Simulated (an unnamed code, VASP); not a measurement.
# LaCoPO: VASP beside the unnamed code

Wanted: the spread between two codes on one cell, functional and k mesh. The cell is taken from a series of runs on this material, whose earlier steps may have relaxed, scaled, displaced or heated it; both programs get it as it stands.

Calculated with the unnamed code; plane waves, with VASP 6.6.1 beside it; PBE.

### Step 1. Set-up

The structure is tetragonal, space group P4/nmm (No. 129). Conventional cell: a = 3.991 Å, b = 3.991 Å, c = 8.265 Å, α = 90.00°, β = 90.00°, γ = 90.00°. Nearest to La lie 4 O at 2.36 Å. Nearest to Co lie 4 P at 2.22 Å. Nearest to P lie 4 Co at 2.22 Å. Nearest to O lie 4 La at 2.36 Å. Farther neighbours and most contacts between anions are not listed.

Coordinates:

```cif
data_structure
_symmetry_space_group_name_H-M 'P4/nmm:1'
_symmetry_Int_Tables_number 129
_cell_length_a 3.9913
_cell_length_b 3.9913
_cell_length_c 8.2649
_cell_angle_alpha 90.000
_cell_angle_beta 90.000
_cell_angle_gamma 90.000
_cell_volume 131.66
loop_
_atom_site_label
_atom_site_type_symbol
_atom_site_symmetry_multiplicity
_atom_site_Wyckoff_symbol
_atom_site_fract_x
_atom_site_fract_y
_atom_site_fract_z
_atom_site_occupancy
La1 La 2 c 0.00000 0.50000 0.84687 1
Co1 Co 2 b 0.50000 0.50000 0.50000 1
P1 P 2 c 0.50000 0.00000 0.61837 1
O1 O 2 a 0.00000 0.00000 0.00000 1
```

### Step 2. The unnamed code: relaxation of cell and atoms, PBE

The unnamed code runs on its default PAW (the set named soft_2) files.

The relaxed volume is the usual yardstick between codes: in a stiff, nearly cubic crystal its relative difference is about their pressure difference at one cell divided by the bulk modulus.

input.yaml reads:

```yaml
crystal:
  lattice:
    - [3.991256, 0.0, 0.0]
    - [0.0, 3.991256, 0.0]
    - [0.0, 0.0, 8.264926]
  atoms:
    - { symbol: La, position: [0.0, 0.5, 0.846868] }
    - { symbol: La, position: [0.5, 0.0, 0.153132] }
    - { symbol: Co, position: [0.5, 0.5, 0.5], spin: 3.0 }
    - { symbol: Co, position: [0.0, 0.0, 0.5], spin: 3.0 }
    - { symbol: P, position: [0.5, 0.0, 0.618369] }
    - { symbol: P, position: [0.0, 0.5, 0.381631] }
    - { symbol: O, position: [0.0, 0.0, 0.0] }
    - { symbol: O, position: [0.5, 0.5, 0.0] }
kpoints:
  mp_grid: { grid: [8, 8, 4] }
hamiltonian:
  xc: pbe
scf:
  occupations: { method: gaussian, width: 0.1 }
output:
  forces: true
  stress: true
  eigenvalues: true
  populations: true
magnetization:
  spin_polarized: true
relax:
  adjacent_minimum: "off"
  f_tol: 0.005
  max_steps: 60
  cell: { stress_tol: 0.03 }
```

Run with:

```sh
$ dft run input.yaml --threads 8 --pin off --max-ram 16384MiB --backend cpu --events-out ev --progress --plain --runs-dir out
```

Numbers of over 12 decimals in the logs are rounded to 6 here.

Output:

```text
La: projections on atomic orbitals take those of the free atom [Kr 4d10] 4f0 5s2 5p6 5d1 6s2, of charge +0.00 (hamiltonian.pseudopotentials.projection_atoms); the dataset's partial waves leave at most 1.9e-5 of an orbital's norm unspanned inside its sphere
Engine: dft, x86_64-unknown-linux-gnu
Pseudopotentials: kind: paw
Pseudopotential: La, paw, valence charge 11, recommended cutoff 420 eV (normal), La.paw
Pseudopotential: Co, paw, valence charge 17, recommended cutoff 420 eV (normal), Co.paw
Pseudopotential: P, paw, valence charge 5, recommended cutoff 420 eV (normal), P.paw
Pseudopotential: O, paw, valence charge 6, recommended cutoff 420 eV (normal), O.paw
Functional definition: PBE
  parameter kappa = 0.804
  parameter beta = 0.066725
  exchange = pbe_x(kappa = kappa, mu = beta*pi^2/3)
  correlation = pbe_c(beta = beta)
Crystal: 8 atoms, lattice volume = 131.661 Å³
Basis set: ecut = 420 eV, 2595 PW (Γ), exchange–correlation on 54×54×120 points (8 copies of the dense FFT grid, shifted against one another)
Bands: 51, of which v1, the nominal top of the filled ones, is band 39 counted from 1 (38 counted from 0)
Symmetry: 16 space group operations
Space group: P4/nmm (ITA 129), of the structure as read, at distance tolerance 5.1e-5 Å
Magnetic group: BNS 129.411 (UNI 1071), of the structure as read, at distance tolerance 5.1e-5 Å
k-points: 45 of 256
Non-local potential: La, projectors of the file, l = 0: 3, l = 1: 2, l = 2: 2, l = 3: 3
Non-local potential: Co, projectors of the file, l = 0: 3, l = 1: 2, l = 2: 3, l = 3: 1
Non-local potential: P, projectors of the file, l = 0: 2, l = 1: 2, l = 2: 2
Non-local potential: O, projectors of the file, l = 0: 2, l = 1: 2, l = 2: 1
PAW form: soft (Blöchl's): semilocal exchange-correlation on the pseudo side does not see the compensation charge
PAW one-centre angular grid: La, 590 points (default); XC on 64 Gauss nodes
PAW one-centre angular grid: Co, 590 points (default); XC on 64 Gauss nodes
PAW one-centre angular grid: P, 110 points (default); XC on 64 Gauss nodes
PAW one-centre angular grid: O, 110 points (default); XC on 64 Gauss nodes
Initial density: superposition of atomic densities (chi_scale 0.1, normalization cell, long waves kept (reshape's long-wave potential 0.58 eV rms))
Starting moments: Σ|m| = 6 μB on 2 of 8 sites
Initial wavefunctions: pseudopotential atomic-orbital guess
Functional: x = pbe(κ = 0.804, μ = 0.219515), c = pbe(β = 0.066725)
SCF iter   1: F=—  HF=-25406.246079 eV  |F-HF|=—  |Δ(HF+E_count)|=         —  Δρ=6.03e-2 (↑6.03e-2 ↓3.68e-2)  dr2=8.69e0  dr2_m=1.28e0  M=4.634 μB ∫|m|=4.761 μB  β_m=0.30  ethr=3.10e-3  ⟨swp⟩=7.6  Hψ=19959  notcnv=0
Mixer restart at iter 1: flushing history
preconditioner: auto → Kerker (q_TF=auto, 2.500 Å⁻¹)  [metal: Δε(μ)=0.013 eV  Ē_g=9.297 eV  σ=0.100 eV  W_gap=0.07  n_scr=38 (ndim 8)  ℏωp=24.6 eV  f_vac=0.000  D(μ)=7.68/eV (n_scr^D=76)]
spin=Collinear: Kerker preconditioning applied to the charge; magnetization (m = ρ↑ − ρ↓) channel mixes plain (no charge-response kernel on spin).
SCF iter   2: F=—  HF=-25405.082635 eV  |F-HF|=—  |Δ(HF+E_count)|=    1.16e0  Δρ=4.33e-2 (↑3.49e-2 ↓4.33e-2)  dr2=3.10e0  dr2_m=1.58e0  M=4.101 μB ∫|m|=4.251 μB  β_m=0.47  ethr=3.10e-3  ⟨swp⟩=3.8  Hψ=8606  notcnv=0  defer=508
SCF iter   3: F=—  HF=-25406.909233 eV  |F-HF|=—  |Δ(HF+E_count)|=    1.83e0  Δρ=4.76e-2 (↑3.20e-2 ↓4.76e-2)  dr2=2.66e0  dr2_m=1.81e0  M=3.329 μB ∫|m|=3.566 μB  β_m=0.42  ethr=3.10e-3  ⟨swp⟩=2.8  Hψ=6139  notcnv=0  defer=508
SCF iter   4: F=—  HF=-25408.364678 eV  |F-HF|=—  |Δ(HF+E_count)|=    1.46e0  Δρ=4.29e-2 (↑2.56e-2 ↓4.29e-2)  dr2=2.52e0  dr2_m=1.36e0  M=2.606 μB ∫|m|=2.923 μB  β_m=0.19  ethr=3.10e-3  ⟨swp⟩=2.5  Hψ=5911  notcnv=0  defer=552
SCF iter   5: F=—  HF=-25409.187951 eV  |F-HF|=—  |Δ(HF+E_count)|=   8.23e-1  Δρ=2.69e-2 (↑2.69e-2 ↓1.63e-2)  dr2=1.20e0  dr2_m=4.86e-1  M=2.145 μB ∫|m|=2.476 μB  β_m=0.53  ethr=3.10e-3  ⟨swp⟩=3.4  Hψ=6729  notcnv=0  defer=552
SCF iter   6: F=—  HF=-25408.742708 eV  |F-HF|=—  |Δ(HF+E_count)|=   4.45e-1  Δρ=2.34e-2 (↑1.60e-2 ↓2.34e-2)  dr2=1.26e0  dr2_m=9.50e-2  M=0.509 μB ∫|m|=0.713 μB  β_m=0.77  ethr=1.54e-3  ⟨swp⟩=4.3  Hψ=9036  notcnv=0  defer=580
SCF iter   7: F=—  HF=-25409.496962 eV  |F-HF|=—  |Δ(HF+E_count)|=         —  Δρ=1.31e-2 (↑7.06e-3 ↓1.31e-2)  dr2=1.45e-1  dr2_m=1.12e-1  M=1.008 μB ∫|m|=1.061 μB  β_m=0.77  ethr=1.54e-3  ⟨swp⟩=3.1  Hψ=7601  notcnv=0  defer=547
Mixer restart at iter 7: flushing history
SCF iter   8: F=—  HF=-25409.549596 eV  |F-HF|=—  |Δ(HF+E_count)|=   5.26e-2  Δρ=9.00e-3 (↑9.00e-3 ↓5.77e-3)  dr2=4.68e-2  dr2_m=5.67e-2  M=1.154 μB ∫|m|=1.201 μB  β_m=0.88  ethr=1.86e-4  ⟨swp⟩=2.1  Hψ=6818  notcnv=0  defer=547
[...]
iter 1 solved again at ethr=5.28e-7 eV; its pass at ethr=3.10e-3 eV (dr2=4.12e-4 eV) is discarded
SCF iter   1: F=—  HF=-25409.595131 eV  |F-HF|=—  |Δ(HF+E_count)|=         —  Δρ=2.37e-6 (↑2.37e-6 ↓2.27e-6)  dr2=5.31e-9  dr2_m=1.21e-10  M=1.064 μB ∫|m|=1.188 μB  β_m=0.65  ethr=5.28e-7  ⟨swp⟩=5.1  Hψ=34644  notcnv=0
eigensolver tolerance schedule: the retry pair's looser diagonalisation over-reported the residual by 77559.23 of it (diagonalisation noise at an unbounded share of the residual, at the tolerance the schedule requests for it); recorded, not acted on — ethr = c·dr2/N_el stays at c = 1.0e-1
preconditioner: auto → Kerker (q_TF=auto, 2.259 Å⁻¹)  [metal: Δε(μ)=0.029 eV  Ē_g=9.585 eV  σ=0.100 eV  W_gap=0.16  n_scr=30 (ndim 8)  ℏωp=24.6 eV  f_vac=0.000  D(μ)=2.82/eV (n_scr^D=16)]
spin=Collinear: Kerker preconditioning applied to the charge; magnetization (m = ρ↑ − ρ↓) channel mixes plain (no charge-response kernel on spin).
SCF iter   2: F=—  HF=-25409.595133 eV  |F-HF|=—  |Δ(HF+E_count)|=   2.13e-6  Δρ=1.17e-6 (↑1.17e-6 ↓1.11e-6)  dr2=3.89e-9  dr2_m=9.94e-12  M=1.064 μB ∫|m|=1.188 μB  β_m=0.55  ethr=6.81e-12  ⟨swp⟩=4.2  Hψ=15186  notcnv=0
SCF iter   3: F=—  HF=-25409.595133 eV  |F-HF|=—  |Δ(HF+E_count)|=   1.10e-9  Δρ=5.39e-7 (↑5.39e-7 ↓5.03e-7)  dr2=1.62e-9  dr2_m=5.44e-12  M=1.064 μB ∫|m|=1.188 μB  β_m=0.53  ethr=4.98e-12  ⟨swp⟩=2.1  Hψ=6513  notcnv=0
SCF iter   4: F=—  HF=-25409.595133 eV  |F-HF|=—  |Δ(HF+E_count)|=  3.42e-10  Δρ=1.96e-7 (↑1.96e-7 ↓1.87e-7)  dr2=7.68e-10  dr2_m=1.91e-12  M=1.064 μB ∫|m|=1.188 μB  β_m=0.69  ethr=2.08e-12  ⟨swp⟩=2.0  Hψ=5636  notcnv=0
SCF iter   5: F=—  HF=-25409.595133 eV  |F-HF|=—  |Δ(HF+E_count)|=  1.46e-11  Δρ=1.17e-7 (↑1.16e-7 ↓1.17e-7)  dr2=3.62e-10  dr2_m=1.79e-13  M=1.064 μB ∫|m|=1.188 μB  β_m=0.67  ethr=1.00e-12  ⟨swp⟩=2.2  Hψ=6977  notcnv=0
SCF iter   6: F=—  HF=-25409.595133 eV  |F-HF|=—  |Δ(HF+E_count)|=  6.55e-11  Δρ=1.07e-7 (↑1.07e-7 ↓1.03e-7)  dr2=7.74e-11  dr2_m=6.06e-14  M=1.064 μB ∫|m|=1.188 μB  β_m=0.62  ethr=1.00e-12  ⟨swp⟩=2.0  Hψ=5607  notcnv=0
SCF iter   7: F=—  HF=-25409.595133 eV  |F-HF|=—  |Δ(HF+E_count)|=  3.64e-12  Δρ=5.07e-8 (↑3.22e-8 ↓5.07e-8)  dr2=6.43e-12  dr2_m=2.15e-13  M=1.064 μB ∫|m|=1.188 μB  β_m=0.81  ethr=1.00e-12  ⟨swp⟩=1.0  Hψ=4590  notcnv=0
SCF iter   8: F=-25409.595133 eV  HF=-25409.595133 eV  |F-HF|=0.00e0  |Δ(HF+E_count)|=  3.64e-12  Δρ=1.14e-8 (↑1.12e-8 ↓1.14e-8)  dr2=1.96e-12  dr2_m=4.11e-15  M=1.064 μB ∫|m|=1.188 μB  ethr=1.00e-12  ⟨swp⟩=5.6  Hψ=23104  notcnv=0
SCF 9 converged in 8 iterations: F = -25409.595133 eV  dr2 = 1.96e-12
relax step   9: F+E_penalty+E_count = -25409.59513302 eV  Δ(F+E_penalty+E_count) = +9.132e-6 eV  max|allowed force component| = 1.447e-3 eV/Å  Δτ_max = 0.0000 Å  P = -0.000 GPa  Ω = 131.967 Å³  stress off target by 5.61e-3 GPa  SCF on the basis re-selected at this cell (its energy is not comparable with the rows above)  (8 SCF iters)
basis re-selected at this cell: Δ(F+E_penalty+E_count) = +9.132e-6 eV, ΔP = +0.000 GPa vs the last step (what re-selecting the basis moved, of the pressure what is left beyond the Pulay correction that the steps carried, after the strain that the cell walked since its last selection, with what the two solves' SCF thresholds leave and, on support functions, any second-order correction that the steps lacked; it is no m [...]
SCF converged after 8 iterations
Magnetization: 1.0645 μB (39.5322 up, 38.4678 down)
Absolute magnetization: 1.1892 μB (∫|ρ↑−ρ↓|, with the PAW one-centre terms)
Spin contamination: 0.0401 ħ² per cell (⟨S²⟩ above its minimum at these occupations)
Per-site moments (μB) at R_I (Å): [(-0.000318631, 0.971215), (-0.000318631, 0.971215), (0.540737, 0.925062), (0.540737, 0.925062), (-0.000346244, 0.925062), (-0.000346244, 0.925062), (-0.000298664, 0.971215), (-0.000298664, 0.971215)]
Free energy (F): -25409.595133 eV
Harris-Foulkes:  -25409.595133 eV  (|F-HF|=0.00e0)
Internal energy: -25409.581040 eV  (E = F + TS)
E sigma→0 (E₀):  -25409.588087 eV
Entropy (-TS):   -0.014093 eV (-1.762 meV/atom)
Fermi energy:    12.291217 eV
--- Per-component energies (eV) ---
  E_band       = -666.958838
  E_kinetic    = 1793.179869
  E_local      = -10691.334369  (includes V_loc(G=0)·N_el)
  E_nonlocal   = 1268.372731
  E_hartree    = 4591.821138
  E_xc         = -871.608320
  E_vxc        = -1021.182302  (∫ρ·V_xc dr)
  E_paw        = -15323.171701  (= ΣΔE_a)
  E_vpaw       = -1199.642219  (= ΣTr[D̂ρ^β])
  E_aug_tail   = 0.005033  (compensation charges beyond the density's cutoff)
  E_ewald      = -6176.845421
  E_smearing   = -0.014093  (= −TS)
  E_closure    = 0.000000  (closes the sum)
  Σ components = -25409.595133   (vs F -25409.595133, Δ=0.00e0)
--- Forces (eV/Å), atoms counted from 1 ---
  atom   1  La     0.00000000     0.00000000     0.00144667
  atom   2  La     0.00000000     0.00000000    -0.00144667
  atom   3  Co     0.00000000     0.00000000     0.00000000
  atom   4  Co     0.00000000     0.00000000     0.00000000
  atom   5  P      0.00000000     0.00000000     0.00066001
  atom   6  P      0.00000000     0.00000000    -0.00066001
  atom   7  O      0.00000000     0.00000000    -0.00000000
  atom   8  O      0.00000000     0.00000000     0.00000000
  max |Σ_I F_I| component: 0.00e0 eV/Å
--- Stress (GPa, compression-positive) ---
       -0.002820       0.000000       0.000000
        0.000000      -0.002820       0.000000
        0.000000       0.000000       0.005615
  P = ⅓ Tr σ = -0.0000 GPa (-0.000 kbar)
--- Band table (eV; the first three rows and the last of 90) ---
  k-point 0 ↑: bands = [... 35 lower, 11.2386, 11.4381, 11.4381, 11.4692, 13.6029, 13.9414, 14.3253, 14.3679, ... 8 higher]
  k-point 1 ↑: bands = [... 35 lower, 11.2386, 11.4374, 11.4374, 11.5630, 13.3658, 13.8563, 14.2989, 14.2989, ... 8 higher]
  k-point 2 ↑: bands = [... 35 lower, 11.2386, 11.4369, 11.4369, 11.6845, 13.1172, 13.7747, 14.2383, 14.2383, ... 8 higher]
  k-point 44 ↓: bands = [... 35 lower, 10.5355, 11.1599, 11.1599, 11.2749, 11.2749, 12.5581, 12.5581, 15.0518, ... 8 higher]
--- Relaxed structure (7 steps of the walk, 6 accepted, 2 SCFs on fresh bases) ---
  F+E_penalty+E_count = -25409.59513302 eV   max|allowed force component| = 1.447e-3 eV/Å   (the final SCF, on the basis selected at the relaxed cell)
  cell:  # Å, volume = 131.9672 Å³
    - [3.951536, 0, 0.0]
    - [0, 3.951536, 0.0]
    - [0.0, 0.0, 8.451511]
  atoms:
    - { symbol: La, position: [0, 0.5, 0.848482] }
    - { symbol: La, position: [0.5, 0, 0.151518] }
    - { symbol: Co, position: [0.5, 0.5, 0.5] }
    - { symbol: Co, position: [0, 0, 0.5] }
    - { symbol: P, position: [0.5, 0, 0.625526] }
    - { symbol: P, position: [0, 0.5, 0.374474] }
    - { symbol: O, position: [0, 0, 0] }
    - { symbol: O, position: [0.5, 0.5, 0] }
--- Löwdin populations: 8 sites ---
  site symbol       q [e]    m [muB]
     0     La     10.3571    -0.0037
     1     La     10.3571    -0.0037
     2     Co     16.5753     0.5319
     3     Co     16.5753     0.5319
     4      P      5.3129     0.0203
     5      P      5.3129     0.0203
     6      O      6.4701    -0.0001
     7      O      6.4701    -0.0001
  spilling = 0.007298 (of n_electrons = 78.000000)
```

The job ended after 68 s (8 threads of AMD EPYC 7B13 (Zen 3), shared host; peak memory 1.1 GiB).

(Continued in part 2 of 2.)

[Lines on the potential files, build, host, timing and source positions are cut from VASP's logs without a mark.]

[Logs are printed without paths, hosts, clocks, repeated set-up lines and the standing remarks that a program may print on its own settings, such as how far it seeks lower states.]

[Hosts, paths, dates, database ids (printed as entryN), source tags and the programs' standing remarks are cut or masked in the printed files.]

[VASP runs that did not converge can be left out without a line of their own.]
